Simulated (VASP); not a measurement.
# ThAs (Fm-3m) in VASP: a series of runs

One crystal, ThAs, is run at these levels: PBE, LDA; tasks: single point.

Everything below comes from runs of VASP 6.6.1. Logs are shortened: lines on timing, memory, paths and dates and some standing lists are left out, and cuts for length are marked.

### 1 The crystal as given

It takes space group Fm-3m (No. 225, cubic). The conventional cell has a = 5.972 Å, b = 5.972 Å, c = 5.972 Å, α = 90.00°, β = 90.00°, γ = 90.00°. Th (site symmetry m-3m) is surrounded by 6 As at 2.99 Å. As (site symmetry m-3m) is surrounded by 6 Th at 2.99 Å.

### 2 Single point, PBE (xy shear strain of -3 %)

INCAR reads:

```
SYSTEM = ThAs
  ALGO = Fast
  EDIFF = 1E-6
  ENCUT = 520
  GGA = PE
  ISIF = 2
  ISMEAR = -1
  LASPH = .True.
  LCHARG = .False.
  LREAL = .False.
  LWAVE = .False.
  NBANDS = 16
  NELM = 60
  PREC = Accurate
  SIGMA = 0.08
```

KPOINTS reads:

```
k-points
0
Gamma
  11 11 11
  0 0 0
```

POSCAR reads:

```
ThAs
1.0
   -0.0447900000      2.9860000000      2.9860000000
    2.9860000000     -0.0447900000      2.9860000000
    2.9412100000      2.9412100000      0.0000000000
Th As
1 1
Direct
    0.0000000000      0.0000000000      0.0000000000
    0.5000000000      0.5000000000      0.5000000000
```

Potentials or basis: VASP PAW PBE potentials, release 64 (Th, As).

Run with:

```bash
$ cat potpaw_PBE.64/Th/POTCAR potpaw_PBE.64/As/POTCAR > POTCAR
$ mpirun -np 1 vasp_std > vasp.out
```

OUTCAR:

```text
SYSTEM = ThAs
   EDIFF = 1E-6
   ENCUT = 520
   GGA = PE
   ISIF = 2
   ISMEAR = -1
   LASPH = .True.
   LREAL = .False.
   NELM = 60
   PREC = Accurate

 ion  position               nearest neighbor table
   1  0.000  0.000  0.000-   2 2.99   2 2.99   2 2.99   2 2.99   2 2.99   2 2.99
   2  0.500  0.500  0.500-   1 2.99   1 2.99   1 2.99   1 2.99   1 2.99   1 2.99

  LATTYP: Found a body centered orthorhombic cell.
 ALAT       =     4.1594990718
 B/A-ratio  =     1.0304568528
 C/A-ratio  =     1.4357498095

  Lattice vectors:

 A1 = (   0.0447900000,  -2.9860000000,  -2.9860000000)
 A2 = (  -0.0447900000,   2.9860000000,  -2.9860000000)
 A3 = (   2.9860000000,  -0.0447900000,   2.9860000000)

Analysis of symmetry for initial positions (statically):
=====================================================================
 Subroutine PRICEL returns:
 Original cell was already a primitive cell.

 Routine SETGRP: Setting up the symmetry group for a
 body centered orthorhombic supercell.

 Subroutine GETGRP returns: Found  8 space group operations
 (whereof  8 operations were pure point group operations)
 out of a pool of  8 trial point group operations.

The static configuration has the point symmetry D_2h.

Analysis of symmetry for dynamics (positions and initial velocities):
=====================================================================
 Subroutine PRICEL returns:
 Original cell was already a primitive cell.

 Routine SETGRP: Setting up the symmetry group for a
 body centered orthorhombic supercell.

 Subroutine GETGRP returns: Found  8 space group operations
 (whereof  8 operations were pure point group operations)
 out of a pool of  8 trial point group operations.

The dynamic configuration has the point symmetry D_2h.

 Subroutine INISYM returns: Found  8 space group operations
 (whereof  8 operations are pure point group operations),
 and found     1 'primitive' translations

----------------------------------------------------------------------------------------

                                     Primitive cell

  volume of cell :      53.2355

  direct lattice vectors                    reciprocal lattice vectors
    -0.044790000  2.986000000  2.986000000    -0.164973489  0.164973489  0.167448091
     2.986000000 -0.044790000  2.986000000     0.164973489 -0.164973489  0.167448091
     2.941210000  2.941210000  0.000000000     0.169998062  0.169998062 -0.167448091

[... 82 lines left out ...]
   NELM   =     60;   NELMIN=  2; NELMDL= -5     # of ELM steps
   EDIFF  = 0.1E-05   stopping-criterion for ELM
   LREAL  =      F    real-space projection
   EDIFFG = 0.1E-04   stopping-criterion for IOM
   NSW    =      0    number of steps for IOM
   IBRION =     -1    ionic relax: 0-MD 1-quasi-New 2-CG
   NFREE  =      0    steps in history (QN), initial steepest desc. (CG)
   ISIF   =      2    stress and relaxation
   ISYM   =      2    0-nonsym 1-usesym 2-fastsym
   POTIM  = 0.5000    time-step for ionic-motion
   TEBEG  =    0.0;   TEEND  =   0.0 temperature during run
   PSTRESS=    0.0 pullay stress
   NELECT =      17.0000    total number of electrons
   NUPDOWN=      -1.0000    fix difference up-down
   EMIN   =  10.00;   EMAX   =-10.00  energy-range for DOS
   EFERMI =   0.00;   METHOD = LEGACY
   ISMEAR =    -1;   SIGMA  =   0.08  broadening in eV -4-tet -1-fermi 0-gaus
   EFERMI_NEDOS =   21; number of points for ismear=-14 and -15
   IALGO  =     68    algorithm
   IMIX   =      4    mixing-type and parameters
     AMIX     =   0.40;   BMIX     =  1.00
     AMIX_MAG =   1.60;   BMIX_MAG =  1.00
  volume/ion in A,a.u.               =      26.62       179.63
  Fermi-wavevector in a.u.,A,eV,Ry     =   1.118984  2.114573 17.036200  1.252125
  Thomas-Fermi vector in A             =   2.255620
   LORBIT       =      0    0 simple, 1 ext, 2 COOP (PROOUT), +10 PAW based schemes
   GGA     = PE    functional components
   LHFCALC =     F    Hartree Fock is set to
   AEXX    =    0.0000 exact exchange contribution
   IVDW    =     0    specifies the selected vdW correction
   LEPSILON=     F    determine dielectric tensor
   LRPA    =     F    only Hartree local field effects (RPA)
 non-spin polarized calculation
 RMM-DIIS sequential band-by-band and
  energy-cutoff  :      520.00
  volume of cell :       53.24
 maximum number of plane-waves:      1449
   NGX = 15   NGY = 15   NGZ = 15

 number of electron      17.0000001 magnetization

 Free energy of the ion-electron system (eV)
  ---------------------------------------------------
  ext. energy  EPLUGINS =         0.00000000
  ---------------------------------------------------
  free energy    TOTEN  =       -14.91410420 eV

  energy without entropy =      -14.88609218  energy(sigma->0) =      -14.90009819

 E-fermi :   6.9903     XC(G=0): -10.5129

 val. band max:        6.9875796299   @ k =  -0.0909   0.0000   0.0909
 cond. band min:       6.9998728221   @ k =   0.1818  -0.0000   0.0000
 fundamental gap:      0.0122931922
 Fermi energy:         6.9902656173

 k-point     1 :       0.0000    0.0000    0.0000
  band No.  band energies     occupation
      1     -32.8746      2.00000
      2     -10.6322      2.00000
      3     -10.6097      2.00000
      4     -10.5853      2.00000
      5      -4.6300      2.00000
      6       5.3800      2.00000
[... 433 lines left out ...]
      3     -10.7725      2.00000
      4     -10.6020      2.00000
      5      -3.5030      2.00000
      6       2.9088      2.00000
[... 8 lines left out ...]
     15       9.4947      0.00000
     16       9.9123      0.00000

 [... further k-points ...]

------------------------ aborting loop because EDIFF is reached ----------------------------------------

  FORCE on cell =-STRESS in cart. coord.  units (eV):
  Direction    XX          YY          ZZ          XY          YZ          ZX
  --------------------------------------------------------------------------------------
  -------------------------------------------------------------------------------------
  Total        0.7280468      0.7280468      0.7125501      0.2406124      0.0000000      0.0000000
  in kB       21.9113038     21.9113038     21.4449147      7.2414741      0.0000000      0.0000000
  external PRESSURE =      21.7558408 kB  Pullay stress =       0.0000000 kB

 VOLUME and BASIS-vectors are now :
 -----------------------------------------------------------------------------
  energy-cutoff  :      520.00
  volume of cell :       53.24
      direct lattice vectors                 reciprocal lattice vectors
    -0.044790000  2.986000000  2.986000000    -0.164973489  0.164973489  0.167448091
     2.986000000 -0.044790000  2.986000000     0.164973489 -0.164973489  0.167448091
     2.941210000  2.941210000  0.000000000     0.169998062  0.169998062 -0.167448091

 POSITION                                       TOTAL-FORCE (eV/Angst)
 -----------------------------------------------------------------------------------
      0.00000      0.00000      0.00000         0.000000     -0.000000     -0.000000
      2.94121      2.94121      2.98600        -0.000000      0.000000      0.000000
 -----------------------------------------------------------------------------------
    total drift:                                0.000000     -0.000000     -0.000000

  FREE ENERGIE OF THE ION-ELECTRON SYSTEM (eV)
  ---------------------------------------------------
  free  energy   TOTEN  =       -14.9141042013 eV

  energy  without entropy=      -14.8860921846  energy(sigma->0) =      -14.90009819
```

stdout:

```text
POSCAR found type information on POSCAR ThAs
 POSCAR found :  2 types and       2 ions
 scaLAPACK will be used
 LDA part: xc-table for (Slater+PW92), standard interpolation
 POSCAR, INCAR and KPOINTS ok, starting setup
 FFT: planning ... GRIDC
 FFT: planning ... GRID_SOFT
 FFT: planning ... GRID
 WAVECAR not read
 entering main loop
WARNING in EDDRMM: call to ZHEGV failed, returncode =   8  4      6
WARNING in EDDRMM: call to ZHEGV failed, returncode =   6  3      5
WARNING in EDDRMM: call to ZHEGV failed, returncode =   8  4      5
WARNING in EDDRMM: call to ZHEGV failed, returncode =   6  3     16
WARNING in EDDRMM: call to ZHEGV failed, returncode =   6  3      7
WARNING in EDDRMM: call to ZHEGV failed, returncode =   6  3      5
WARNING in EDDRMM: call to ZHEGV failed, returncode =   6  3      5
```

Wall time 5.7 min (1 thread of AMD EPYC 9R45 (Zen 5), shared host); peak memory 0.34 GiB.

Results:

```yaml
Free_energy: -14.9141 eV
Pressure: 2.2 GPa
Band_gap_on_the_k_mesh: none (metal or under the smearing width)
```

Levels at points of the mesh, in eV from the Fermi level:
```tsv
k point	band 7	band 8	band 9	band 10	band 11	band 12
(0.00, 0.00, 0.00)	-1.56	-1.49	-0.02	0.12	0.30	1.13
```

Caveat: spin-orbit coupling is left out, which moves the levels of the heavy elements.

(Continued in part 2 of 2.)
